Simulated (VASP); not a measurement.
# HgPd (P4/mmm) in VASP: notebook

The runs below take HgPd through single point, with PBEsol.

All numbers are computed with VASP 6.6.1; they aren't measurements. Logs are shortened: lines on timing, memory, paths and dates and some standing lists are left out, and cuts for length are marked.

## Step 1: The cell of the first run

Symmetry: P4/mmm, No. 123, tetragonal system. The conventional cell has a = 2.985 Å, b = 2.985 Å, c = 3.747 Å, α = 90.00°, β = 90.00°, γ = 90.00°. Within 3.8 Å of Hg (site symmetry 4/mmm) lie 8 Pd at 2.82 Å and 6 Hg at 2.98 to 3.75 Å. Pd (site symmetry 4/mmm) has 8 Hg at 2.82 Å and 6 Pd at 2.98 to 3.75 Å within 3.8 Å.

## Step 2: Single point, PBEsol (strain -0.015 along x and y, +0.015 along z)

Contents of INCAR:

```
SYSTEM = HgPd
ALGO = Normal
EDIFF = 1E-6
ENCUT = 630
GGA = PS
GGA_COMPAT = .False.
ISIF = 2
ISMEAR = 0
LASPH = .True.
LCHARG = .False.
LREAL = .False.
LWAVE = .False.
NBANDS = 26
NELM = 120
PREC = Accurate
SIGMA = 0.15
```

Contents of KPOINTS:

```
k-points
0
Gamma
  16 16 14
  0 0 0
```

Contents of POSCAR:

```
HgPd
1.0
    2.9845032690      0.0000000000      0.0000000000
    0.0000000000      2.9845032690      0.0000000000
    0.0000000000      0.0000000000      3.7473800000
Hg Pd
1 1
Direct
    0.0000000000      0.0000000000      0.0000000000
    0.5000000000      0.5000000000      0.5000000000
```

Potentials or basis: VASP PAW PBE potentials, release 64 (Hg_sv_GW, Pd_sv_GW).

On the command line:

```
cat potpaw_PBE.64/Hg_sv_GW/POTCAR potpaw_PBE.64/Pd_sv_GW/POTCAR > POTCAR
mpirun -np 1 vasp_std > vasp.out
```

OUTCAR:

```text
SYSTEM = HgPd
   EDIFF = 1E-6
   ENCUT = 630
   GGA = PS
   ISIF = 2
   ISMEAR = 0
   LASPH = .True.
   LREAL = .False.
   NELM = 120
   PREC = Accurate

 ion  position               nearest neighbor table
   1  0.000  0.000  0.000-   2 2.82   2 2.82   2 2.82   2 2.82   2 2.82   2 2.82   2 2.82   2 2.82

   2  0.500  0.500  0.500-   1 2.82   1 2.82   1 2.82   1 2.82   1 2.82   1 2.82   1 2.82   1 2.82

  LATTYP: Found a simple tetragonal cell.
 ALAT       =     2.9845032690
 C/A-ratio  =     1.2556126304

  Lattice vectors:

 A1 = (   2.9845032690,   0.0000000000,   0.0000000000)
 A2 = (   0.0000000000,   2.9845032690,   0.0000000000)
 A3 = (   0.0000000000,   0.0000000000,   3.7473800000)

Analysis of symmetry for initial positions (statically):
=====================================================================
 Subroutine PRICEL returns:
 Original cell was already a primitive cell.

 Routine SETGRP: Setting up the symmetry group for a
 simple tetragonal supercell.

 Subroutine GETGRP returns: Found 16 space group operations
 (whereof 16 operations were pure point group operations)
 out of a pool of 16 trial point group operations.

The static configuration has the point symmetry D_4h.

Analysis of symmetry for dynamics (positions and initial velocities):
=====================================================================
 Subroutine PRICEL returns:
 Original cell was already a primitive cell.

 Routine SETGRP: Setting up the symmetry group for a
 simple tetragonal supercell.

 Subroutine GETGRP returns: Found 16 space group operations
 (whereof 16 operations were pure point group operations)
 out of a pool of 16 trial point group operations.

The dynamic configuration has the point symmetry D_4h.

 Subroutine INISYM returns: Found 16 space group operations
 (whereof 16 operations are pure point group operations),
 and found     1 'primitive' translations

----------------------------------------------------------------------------------------

                                     Primitive cell

  volume of cell :      33.3789

  direct lattice vectors                    reciprocal lattice vectors
     2.984503269  0.000000000  0.000000000     0.335064133  0.000000000  0.000000000
     0.000000000  2.984503269  0.000000000     0.000000000  0.335064133  0.000000000
     0.000000000  0.000000000  3.747380000     0.000000000  0.000000000  0.266853108

  length of vectors
     2.984503269  2.984503269  3.747380000     0.335064133  0.335064133  0.266853108

  position of ions in fractional coordinates (direct lattice)
     0.000000000  0.000000000  0.000000000
     0.500000000  0.500000000  0.500000000

  ion indices of the primitive-cell ions
   primitive index   ion index
                 1           1
                 2           2

----------------------------------------------------------------------------------------

 KPOINTS: k-points

Automatic generation of k-mesh.
 Grid dimensions read from file:
 generate k-points for:   16   16   14

 Generating k-lattice:

  Cartesian coordinates                     Fractional coordinates (reciprocal lattice)
     0.020941508  0.000000000  0.000000000     0.062500000  0.000000000  0.000000000
     0.000000000  0.020941508  0.000000000     0.000000000  0.062500000  0.000000000
     0.000000000  0.000000000  0.019060936     0.000000000  0.000000000  0.071428571

  Length of vectors
     0.020941508  0.020941508  0.019060936

  Shift w.r.t. Gamma in fractional coordinates (k-lattice)
     0.000000000  0.000000000  0.000000000

 Subroutine IBZKPT returns following result:
 ===========================================

 Found    360 irreducible k-points:

 Following reciprocal coordinates:
            Coordinates               Weight
  0.000000  0.000000  0.000000      1.000000
  0.062500  0.000000  0.000000      4.000000
  0.125000  0.000000  0.000000      4.000000
  0.187500  0.000000  0.000000      4.000000
  0.250000  0.000000  0.000000      4.000000
  0.312500  0.000000  0.000000      4.000000
[... 16 lines left out ...]
  0.437500  0.125000  0.000000      8.000000
  0.500000  0.125000  0.000000      4.000000
 [... further k-points ...]
   k-points           NKPTS =    360   k-points in BZ     NKDIM =    360   number of bands    NBANDS=     26
   number of dos      NEDOS =    301   number of ions     NIONS =      2
   total plane-waves  NPLWV =  18432
   dimension x,y,z NGX =    24 NGY =   24 NGZ =   32
   dimension x,y,z NGXF=    48 NGYF=   48 NGZF=   64
   ions per type =               1   1
   NGX,Y,Z   is equivalent  to a cutoff of  13.37, 13.37, 14.20 a.u.
   NGXF,Y,Z  is equivalent  to a cutoff of  26.74, 26.74, 28.39 a.u.
 SYSTEM =  HgPd
   PREC   = accura    normal or accurate (medium, high low for compatibility)
   ISTART =      0    job   : 0-new  1-cont  2-samecut
   ICHARG =      2    charge: 1-file 2-atom 10-const
   ISPIN  =      1    spin polarized calculation?
   LNONCOLLINEAR =      F non collinear calculations
   LSORBIT =      F    spin-orbit coupling
   LASPH  =      T    aspherical Exc in radial PAW
   ENCUT  =  630.0 eV  46.30 Ry    6.80 a.u.   6.11  6.11  7.67*2*pi/ulx,y,z
   NELM   =    120;   NELMIN=  2; NELMDL= -5     # of ELM steps
   EDIFF  = 0.1E-05   stopping-criterion for ELM
   LREAL  =      F    real-space projection
   EDIFFG = 0.1E-04   stopping-criterion for IOM
   NSW    =      0    number of steps for IOM
   IBRION =     -1    ionic relax: 0-MD 1-quasi-New 2-CG
   NFREE  =      0    steps in history (QN), initial steepest desc. (CG)
   ISIF   =      2    stress and relaxation
   ISYM   =      2    0-nonsym 1-usesym 2-fastsym
   POTIM  = 0.5000    time-step for ionic-motion
   TEBEG  =    0.0;   TEEND  =   0.0 temperature during run
   PSTRESS=    0.0 pullay stress
   NELECT =      38.0000    total number of electrons
   NUPDOWN=      -1.0000    fix difference up-down
   EMIN   =  10.00;   EMAX   =-10.00  energy-range for DOS
   EFERMI =   0.00;   METHOD = LEGACY
   ISMEAR =     0;   SIGMA  =   0.15  broadening in eV -4-tet -1-fermi 0-gaus
   EFERMI_NEDOS =   21; number of points for ismear=-14 and -15
   IALGO  =     38    algorithm
   IMIX   =      4    mixing-type and parameters
     AMIX     =   0.40;   BMIX     =  1.00
     AMIX_MAG =   1.60;   BMIX_MAG =  1.00
  volume/ion in A,a.u.               =      16.69       112.63
  Fermi-wavevector in a.u.,A,eV,Ry     =   1.709407  3.230310 39.757195  2.922071
  Thomas-Fermi vector in A             =   2.787896
   LORBIT       =      0    0 simple, 1 ext, 2 COOP (PROOUT), +10 PAW based schemes
   GGA     = PS    functional components
   LHFCALC =     F    Hartree Fock is set to
   AEXX    =    0.0000 exact exchange contribution
   IVDW    =     0    specifies the selected vdW correction
   LEPSILON=     F    determine dielectric tensor
   LRPA    =     F    only Hartree local field effects (RPA)
 non-spin polarized calculation
 Gauss-broadening in eV      SIGMA  =   0.15
  energy-cutoff  :      630.00
  volume of cell :       33.38
 maximum number of plane-waves:      1224
   NGX = 13   NGY = 13   NGZ = 15

 number of electron      37.9999995 magnetization

 Free energy of the ion-electron system (eV)
  ---------------------------------------------------
  ext. energy  EPLUGINS =         0.00000000
  ---------------------------------------------------
  free energy    TOTEN  =        -5.58521933 eV

  energy without entropy =       -5.58083414  energy(sigma->0) =       -5.58302674

 E-fermi :   8.6854     XC(G=0): -13.3226

 val. band max:        8.6808114594   @ k =   0.3125   0.1250   0.4286
 cond. band min:       8.6977391531   @ k =   0.4375   0.0000   0.3571
 fundamental gap:      0.0169276937
 Fermi energy:         8.6854491723

 k-point     1 :       0.0000    0.0000    0.0000
  band No.  band energies     occupation
      1    -106.7088      2.00000
      2     -75.4904      2.00000
      3     -54.9856      2.00000
      4     -54.9856      2.00000
      5     -54.9794      2.00000
      6     -41.2974      2.00000
[... 18 lines left out ...]
     25      24.0656      0.00000
     26      25.5186      0.00000

 k-point     2 :       0.0625    0.0000    0.0000
  band No.  band energies     occupation
      1    -106.7088      2.00000
      2     -75.4902      2.00000
      3     -54.9876      2.00000
      4     -54.9855      2.00000
      5     -54.9792      2.00000
      6     -41.2972      2.00000
[... 18 lines left out ...]
     25      24.3678      0.00000
     26      25.7357      0.00000

 k-point     3 :       0.1250    0.0000    0.0000
  band No.  band energies     occupation
      1    -106.7086      2.00000
      2     -75.4896      2.00000
      3     -54.9932      2.00000
      4     -54.9850      2.00000
      5     -54.9787      2.00000
      6     -41.2964      2.00000
[... 18 lines left out ...]
     25      24.6198      0.00000
     26      25.4025      0.00000

 k-point     4 :       0.1875    0.0000    0.0000
  band No.  band energies     occupation
      1    -106.7083      2.00000
      2     -75.4886      2.00000
      3     -55.0017      2.00000
      4     -54.9844      2.00000
      5     -54.9780      2.00000
      6     -41.2953      2.00000
[... 18 lines left out ...]
     25      24.2938      0.00000
     26      24.6243      0.00000

 k-point     5 :       0.2500    0.0000    0.0000
  band No.  band energies     occupation
      1    -106.7081      2.00000
      2     -75.4874      2.00000
      3     -55.0116      2.00000
      4     -54.9836      2.00000
      5     -54.9771      2.00000
      6     -41.2940      2.00000
[... 18 lines left out ...]
     25      23.8355      0.00000
     26      24.3798      0.00000

 k-point     6 :       0.3125    0.0000    0.0000
  band No.  band energies     occupation
      1    -106.7078      2.00000
      2     -75.4863      2.00000
      3     -55.0216      2.00000
      4     -54.9829      2.00000
      5     -54.9762      2.00000
      6     -41.2926      2.00000
[... 427 lines left out ...]
 k-point    21 :       0.3125    0.1250    0.0000
  band No.  band energies     occupation
      1    -106.7076      2.00000
      2     -75.4854      2.00000
      3     -55.0210      2.00000
      4     -54.9905      2.00000
      5     -54.9756      2.00000
      6     -41.2914      2.00000
[... 18 lines left out ...]
     25      23.2354      0.00000
     26      24.3598      0.00000

 k-point    22 :       0.3750    0.1250    0.0000
  band No.  band energies     occupation
      1    -106.7074      2.00000
      2     -75.4844      2.00000
      3     -55.0294      2.00000
      4     -54.9899      2.00000
      5     -54.9749      2.00000
      6     -41.2903      2.00000
[... 18 lines left out ...]
     25      21.9962      0.00000
     26      23.2774      0.00000

 k-point    23 :       0.4375    0.1250    0.0000
  band No.  band energies     occupation
      1    -106.7072      2.00000
      2     -75.4838      2.00000
      3     -55.0350      2.00000
      4     -54.9894      2.00000
      5     -54.9744      2.00000
      6     -41.2908      2.00000
[... 18 lines left out ...]
     25      20.6948      0.00000
     26      22.3364      0.00000

 k-point    24 :       0.5000    0.1250    0.0000
  band No.  band energies     occupation
      1    -106.7072      2.00000
      2     -75.4836      2.00000
      3     -55.0370      2.00000
      4     -54.9893      2.00000
      5     -54.9742      2.00000
      6     -41.2943      2.00000
[... 18 lines left out ...]
     25      20.9846      0.00000
     26      21.7362      0.00000

 [... further k-points ...]

------------------------ aborting loop because EDIFF is reached ----------------------------------------

  FORCE on cell =-STRESS in cart. coord.  units (eV):
  Direction    XX          YY          ZZ          XY          YZ          ZX
  --------------------------------------------------------------------------------------
  -------------------------------------------------------------------------------------
  Total        0.5274057      0.5274057      0.4121848      0.0000000     -0.0000000      0.0000000
  in kB       25.3153279     25.3153279     19.7847578      0.0000000     -0.0000000      0.0000000
  external PRESSURE =      23.4718045 kB  Pullay stress =       0.0000000 kB

 VOLUME and BASIS-vectors are now :
 -----------------------------------------------------------------------------
  energy-cutoff  :      630.00
  volume of cell :       33.38
      direct lattice vectors                 reciprocal lattice vectors
     2.984503269  0.000000000  0.000000000     0.335064133  0.000000000  0.000000000
     0.000000000  2.984503269  0.000000000     0.000000000  0.335064133  0.000000000
     0.000000000  0.000000000  3.747380000     0.000000000  0.000000000  0.266853108

 POSITION                                       TOTAL-FORCE (eV/Angst)
 -----------------------------------------------------------------------------------
      0.00000      0.00000      0.00000         0.000000      0.000000      0.000000
      1.49225      1.49225      1.87369         0.000000      0.000000      0.000000
 -----------------------------------------------------------------------------------
    total drift:                                0.000000      0.000000     -0.000000

  FREE ENERGIE OF THE ION-ELECTRON SYSTEM (eV)
  ---------------------------------------------------
  free  energy   TOTEN  =        -5.5852193294 eV

  energy  without entropy=       -5.5808341445  energy(sigma->0) =       -5.58302674
```

It took 5 min on 1 thread of Intel Xeon Platinum 8375C at 2.90GHz (Ice Lake), shared host; peak memory 0.62 GiB.

Results:

```yaml
Free_energy: -5.5852 eV
Pressure: 2.3 GPa
Band_gap_on_the_k_mesh: zero (bands 19 and 20 overlap by 4.02 eV)
```

Levels at points of the mesh, in eV from the Fermi level:
| k point | band 17 | band 18 | band 19 | band 20 | band 21 | band 22 |
| --- | --- | --- | --- | --- | --- | --- |
| (0.00, 0.00, 0.00) | -1.49 | -1.49 | -1.32 | 2.24 | 8.17 | 8.41 |
| (0.50, 0.00, 0.00) | -3.49 | -2.44 | -1.97 | 0.35 | 9.67 | 10.05 |
| (0.50, 0.50, 0.00) | -1.67 | -0.73 | -0.01 | -0.01 | 3.43 | 6.69 |
| (0.00, 0.00, 0.50) | -2.37 | -2.37 | -2.05 | -1.49 | 12.96 | 12.96 |
| (0.50, 0.00, 0.50) | -1.64 | -1.48 | -1.34 | -0.91 | 2.02 | 4.58 |
| (0.50, 0.50, 0.50) | -1.74 | -0.73 | 1.80 | 5.41 | 5.41 | 6.49 |

Caveat: the cell differs from its parent crystal (strain -0.015 along x and y, +0.015 along z); the PAW data sets were made with another functional, which shifts forces and pressure a little; spin-orbit coupling is left out, which moves the levels of the heavy elements.

## Step 3: Single point, PBEsol (strain +0.015 along x and y, -0.030 along z)

Contents of INCAR:

```
PREC = Accurate ; ENCUT = 630
EDIFF = 1E-6 ; ISMEAR = 0
SIGMA = 0.15 ; LREAL = False
LASPH = True ; NELM = 120
ALGO = Normal ; ISIF = 2
LWAVE = False ; LCHARG = False
GGA = PS ; NBANDS = 26
GGA_COMPAT = False
```

Contents of KPOINTS:

```
regular mesh
0
Gamma
  16 16 14
```

Contents of POSCAR:

```
HgPd
1.0
    3.0754018458      0.0000000000      0.0000000000
    0.0000000000      3.0754018458      0.0000000000
    0.0000000000      0.0000000000      3.5812400000
Hg Pd
1 1
Direct
    0.0000000000      0.0000000000      0.0000000000
    0.5000000000      0.5000000000      0.5000000000
```

Potentials or basis: VASP PAW PBE potentials, release 64 (Hg_sv_GW, Pd_sv_GW).

On the command line:

```
cat potpaw_PBE.64/Hg_sv_GW/POTCAR potpaw_PBE.64/Pd_sv_GW/POTCAR > POTCAR
mpirun -np 1 vasp_std > vasp.out
```

Wall time 4.7 min (1 thread of AMD EPYC 7R13 (Zen 3), shared host); peak memory 0.61 GiB.

The run converged. Its results:

```yaml
Free_energy: -5.5816 eV
Pressure: 0.2 GPa
Band_gap_on_the_k_mesh: zero (bands 19 and 20 overlap by 3.68 eV)
```

Stress tensor (GPa, compression positive):
```
-0.31  0.00  0.00
 0.00 -0.31  0.00
 0.00  0.00  1.10
```

Levels at points of the mesh, in eV from the Fermi level:
| k point | band 17 | band 18 | band 19 | band 20 | band 21 | band 22 |
| --- | --- | --- | --- | --- | --- | --- |
| (0.00, 0.00, 0.00) | -1.56 | -1.56 | -1.48 | 3.32 | 7.52 | 7.52 |
| (0.50, 0.00, 0.00) | -3.40 | -2.60 | -2.05 | -0.01 | 10.59 | 10.59 |
| (0.50, 0.50, 0.00) | -1.64 | -1.01 | -0.36 | -0.36 | 2.99 | 5.94 |
| (0.00, 0.00, 0.50) | -2.54 | -2.54 | -1.72 | -1.61 | 12.61 | 12.61 |
| (0.50, 0.00, 0.50) | -1.53 | -1.44 | -1.42 | -0.96 | 2.08 | 4.48 |
| (0.50, 0.50, 0.50) | -1.62 | -1.00 | 1.33 | 5.59 | 5.59 | 6.40 |

Caveat: the cell differs from its parent crystal (strain +0.015 along x and y, -0.030 along z); the PAW data sets were made with another functional, which shifts forces and pressure a little; spin-orbit coupling is left out, which moves the levels of the heavy elements.
